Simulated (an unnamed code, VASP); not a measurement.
# TaP in two plane-wave programs, part 2 of 2

Aim: how closely do two programs agree when they are given the same cell, functional and k mesh? The cell is taken from a series of VASP runs on this material, whose earlier steps may have relaxed, scaled or displaced it; both programs get it as it stands.

VASP 6.6.1 and the unnamed code.

So far: Starting point; the unnamed code: zone-centre phonons, PBEsol; VASP: zone-centre phonons, PBEsol.

## Step 3: VASP: zone-centre phonons, PBEsol (continued)

Level of this step: PBEsol; plane waves and PAW (Ta_pv, P) (VASP).

Numbers of over 12 decimals in the logs are rounded to 6 here.

From OUTCAR (step 3):

```text
ion  position               nearest neighbor table
   1  0.749  0.749  0.000-   4 2.51   4 2.51   3 2.52   3 2.52   3 2.52   3 2.52   2 3.27   2 3.27
                             2 3.27   2 3.27
   2  0.499  0.999  0.500-   3 2.51   3 2.51   4 2.52   4 2.52   4 2.52   4 2.52   1 3.27   1 3.27
                             1 3.27   1 3.27
   3  0.167  0.167  0.000-   2 2.51   2 2.51   1 2.52   1 2.52   1 2.52   1 2.52
   4  0.917  0.417  0.500-   1 2.51   1 2.51   2 2.52   2 2.52   2 2.52   2 2.52

  LATTYP: Found a body centered tetragonal cell.
 ALAT       =     3.3111043170
 C/A-ratio  =     3.4076223969

 Subroutine GETGRP returns: Found  8 space group operations
 (whereof  4 operations were pure point group operations)

The static configuration has the point symmetry C_2v.
 The point group associated with its full space group is C_4v.

 Found    244 irreducible k-points:

   k-points           NKPTS =    244   k-points in BZ     NKDIM =    244   number of bands    NBANDS=     22

   dimension x,y,z NGX =    42 NGY =   42 NGZ =   42
   dimension x,y,z NGXF=    84 NGYF=   84 NGZF=   84

   ENCUT  =  450.0 eV  33.07 Ry    5.75 a.u.  10.56 10.56 10.56*2*pi/ulx,y,z

   NELECT =      32.0000    total number of electrons

 k-points in reciprocal lattice and weights: Automatic mesh
   0.00000000  0.00000000  0.00000000       0.000
   0.07142857  0.00000000  0.00000000       0.003
   0.14285714  0.00000000  0.00000000       0.003
   0.21428571 -0.00000000  0.00000000       0.003
   0.28571429  0.00000000  0.00000000       0.003
   0.35714286  0.00000000 -0.00000000       0.003
   0.42857143 -0.00000000  0.00000000       0.003
   0.50000000  0.00000000  0.00000000       0.001
   0.07142857  0.07142857 -0.00000000       0.003
[...]
-0.42857143 -0.42857143  0.42857143       0.001
   0.50000000  0.50000000  0.50000000       0.000

 average (electrostatic) potential at core
       1 -34.5659       2 -34.5659       3 -80.5726       4 -80.5726

  Total        0.0028608      0.0028608      0.0024671      0.0000000      0.0000000      0.0000000
  in kB        0.0741059      0.0741059      0.0639086      0.0000000      0.0000000      0.0000000
  external PRESSURE =       0.0707068 kB  Pullay stress =       0.0000000 kB

  energy-cutoff  :      450.00
  volume of cell :       61.85
      direct lattice vectors                 reciprocal lattice vectors
    -1.655552158  1.655552158  5.641496615     0.000000000  0.302014043  0.088628964
     1.655552158 -1.655552158  5.641496615     0.302014043  0.000000000  0.088628964
     1.655552158  1.655552158 -5.641496615     0.302014043  0.302014043  0.000000000

 POSITION                                       TOTAL-FORCE (eV/Angst)
 -----------------------------------------------------------------------------------
      0.00000      0.00000      8.45518        -0.000000      0.000000      0.000050
      1.65555      0.00000      5.63443         0.000000     -0.000000      0.000050
      0.00000      0.00000      1.88006        -0.000000      0.000000     -0.000050
     -0.00000      1.65555      4.70081         0.000000     -0.000000     -0.000050
 -----------------------------------------------------------------------------------
    total drift:                                0.000001      0.000001      0.000005

 Eigenvectors and eigenvalues of the dynamical matrix
 ----------------------------------------------------

   1 f  =   12.306273 THz    77.322596 2PiTHz  410.493093 cm-1    50.894634 meV
             X         Y         Z           dx          dy          dz
      0.000000  0.000000  8.455183    -0.000000    0.000000   -0.022124
      1.655552  0.000000  5.634434    -0.000000   -0.000000    0.022124
      0.000000  0.000000  1.880061    -0.000000   -0.000000   -0.706761
     -0.000000  1.655552  4.700810     0.000000    0.000000    0.706761

   2 f  =   11.226660 THz    70.539188 2PiTHz  374.481082 cm-1    46.429716 meV
             X         Y         Z           dx          dy          dz
      0.000000  0.000000  8.455183     0.106799   -0.104018   -0.000000
      1.655552  0.000000  5.634434     0.221178   -0.050227   -0.000000
      0.000000  0.000000  1.880061     0.075094    0.408076    0.000000
     -0.000000  1.655552  4.700810    -0.867709   -0.035316    0.000000

   3 f  =   11.226660 THz    70.539188 2PiTHz  374.481082 cm-1    46.429716 meV
             X         Y         Z           dx          dy          dz
      0.000000  0.000000  8.455183    -0.050227   -0.221178    0.000000
      1.655552  0.000000  5.634434    -0.104018   -0.106799    0.000000
      0.000000  0.000000  1.880061    -0.035316    0.867709   -0.000000
     -0.000000  1.655552  4.700810     0.408076   -0.075094   -0.000000

   4 f  =   11.151579 THz    70.067439 2PiTHz  371.976644 cm-1    46.119205 meV
             X         Y         Z           dx          dy          dz
      0.000000  0.000000  8.455183     0.000000   -0.000000    0.270372
      1.655552  0.000000  5.634434     0.000000   -0.000000    0.270372
      0.000000  0.000000  1.880061     0.000000    0.000000   -0.653375
     -0.000000  1.655552  4.700810    -0.000000    0.000000   -0.653375

   5 f  =   10.012365 THz    62.909545 2PiTHz  333.976548 cm-1    41.407796 meV
             X         Y         Z           dx          dy          dz
      0.000000  0.000000  8.455183    -0.374798   -0.000821   -0.000000
      1.655552  0.000000  5.634434    -0.020123   -0.015294   -0.000000
      0.000000  0.000000  1.880061     0.925542    0.001177   -0.000000
     -0.000000  1.655552  4.700810     0.028838    0.037769   -0.000000

   6 f  =   10.012365 THz    62.909545 2PiTHz  333.976548 cm-1    41.407796 meV
             X         Y         Z           dx          dy          dz
      0.000000  0.000000  8.455183     0.015294   -0.020123    0.000000
      1.655552  0.000000  5.634434     0.000821   -0.374798   -0.000000
      0.000000  0.000000  1.880061    -0.037769    0.028838    0.000000
     -0.000000  1.655552  4.700810    -0.001177    0.925542   -0.000000

   7 f  =    5.677420 THz    35.672285 2PiTHz  189.378363 cm-1    23.479914 meV
             X         Y         Z           dx          dy          dz
      0.000000  0.000000  8.455183    -0.000000   -0.000000    0.706761
      1.655552  0.000000  5.634434     0.000000    0.000000   -0.706761
      0.000000  0.000000  1.880061    -0.000000    0.000000   -0.022124
     -0.000000  1.655552  4.700810     0.000000   -0.000000    0.022124

   8 f  =    4.302047 THz    27.030560 2PiTHz  143.500852 cm-1    17.791830 meV
             X         Y         Z           dx          dy          dz
      0.000000  0.000000  8.455183    -0.003108   -0.716166   -0.000000
      1.655552  0.000000  5.634434     0.003441    0.646911    0.000000
      0.000000  0.000000  1.880061    -0.001196   -0.081384   -0.000000
     -0.000000  1.655552  4.700810     0.000391    0.248931   -0.000000

   9 f  =    4.302047 THz    27.030560 2PiTHz  143.500852 cm-1    17.791830 meV
             X         Y         Z           dx          dy          dz
      0.000000  0.000000  8.455183    -0.646911    0.003441   -0.000000
      1.655552  0.000000  5.634434     0.716166   -0.003108    0.000000
      0.000000  0.000000  1.880061    -0.248931    0.000391    0.000000
     -0.000000  1.655552  4.700810     0.081384   -0.001196    0.000000

  10 f/i=    0.000570 THz     0.003579 2PiTHz    0.019000 cm-1     0.002356 meV
             X         Y         Z           dx          dy          dz
      0.000000  0.000000  8.455183    -0.160047    0.633506   -0.000000
      1.655552  0.000000  5.634434    -0.160064    0.633439   -0.000000
      0.000000  0.000000  1.880061    -0.066227    0.262129   -0.000000
     -0.000000  1.655552  4.700810    -0.066230    0.262117   -0.000000

  11 f/i=    0.000570 THz     0.003579 2PiTHz    0.019000 cm-1     0.002356 meV
             X         Y         Z           dx          dy          dz
      0.000000  0.000000  8.455183     0.633439    0.160064   -0.000000
      1.655552  0.000000  5.634434     0.633506    0.160047   -0.000000
      0.000000  0.000000  1.880061     0.262117    0.066230   -0.000000
     -0.000000  1.655552  4.700810     0.262129    0.066227   -0.000000

  12 f/i=    0.000702 THz     0.004408 2PiTHz    0.023400 cm-1     0.002901 meV
             X         Y         Z           dx          dy          dz
      0.000000  0.000000  8.455183    -0.000000    0.000000    0.653375
      1.655552  0.000000  5.634434    -0.000000    0.000000    0.653375
      0.000000  0.000000  1.880061    -0.000000    0.000000    0.270372
     -0.000000  1.655552  4.700810    -0.000000    0.000000    0.270372

 ELASTIC MODULI CONTR FROM IONIC RELAXATION (kBar)
 Direction    XX          YY          ZZ          XY          YZ          ZX
 --------------------------------------------------------------------------------
 XX        -117.3230     43.7164     91.5107      0.0000     -0.0000     -0.0000
 YY          43.7164   -117.3230     91.5107      0.0000      0.0000      0.0000
 ZZ          91.5107     91.5107   -227.5396      0.0000     -0.0000     -0.0000
 XY           0.0000      0.0000      0.0000      0.0000      0.0000      0.0000
 YZ          -0.0000      0.0000     -0.0000      0.0000   -509.3682      0.0000
 ZX          -0.0000      0.0000     -0.0000      0.0000     -0.0000   -547.2256
 --------------------------------------------------------------------------------
```

## Step 4: Differences

Known differences besides the potentials themselves: the data sets hold 36 valence electrons in the unnamed code (default PAW (the set named soft_2) files) and 32 in VASP; the cutoff is 420 eV in the unnamed code and 450 eV in VASP; the unnamed code makes its cores anew for this functional, VASP keeps those of its PBE data sets. Total energies have different zeros and are not compared.

The two programs side by side:

```csv
quantity,unnamed code,VASP,difference
optical mode 1 to 2 (cm⁻¹),143.4,143.5,-0.04 %
optical mode 3 (cm⁻¹),189.2,189.4,-0.11 %
optical mode 4 to 5 (cm⁻¹),333.1,334.0,-0.26 %
optical mode 6 (cm⁻¹),371.4,372.0,-0.17 %
optical mode 7 to 8 (cm⁻¹),373.1,374.5,-0.37 %
optical mode 9 (cm⁻¹),409.5,410.5,-0.25 %
```

Modes are paired by rising frequency and degeneracy, not by their patterns, so a pair may still set unlike modes beside each other.

## Step 5: Results

```
r.m.s. difference of the optical zone-centre modes, each program's sorted by frequency (zone-centre phonons, PBEsol) : 0.87 cm⁻¹
```

What this shows: The r.m.s. difference of the optical zone-centre modes, each program's sorted by frequency is 0.87 cm⁻¹ (zone-centre phonons, PBEsol). How closely two codes agree says nothing of how well the functional describes the real material.

Run times and hardware (DFPT phonons, PBEsol, TaP, 4 atoms, k-mesh 14×14×14), on shared hosts:

| program | cutoff | hardware | wall time |
| --- | --- | --- | --- |
| VASP | 450 eV | 8 MPI ranks of Intel Xeon Platinum 8488C (Sapphire Rapids) | not given |
| unnamed code | 420 eV | 4 threads of Arm Neoverse V1 | 3.5 min |

[Lines on the potential files, build, host, timing and source positions are cut from VASP's logs without a mark.]

[Logs are printed without paths, hosts, clocks, repeated set-up lines and the standing remarks that a program may print on its own settings, such as how far it seeks lower states.]

[Hosts, paths, dates, database ids (printed as entryN), source tags and the programs' standing remarks are cut or masked in the printed files.]
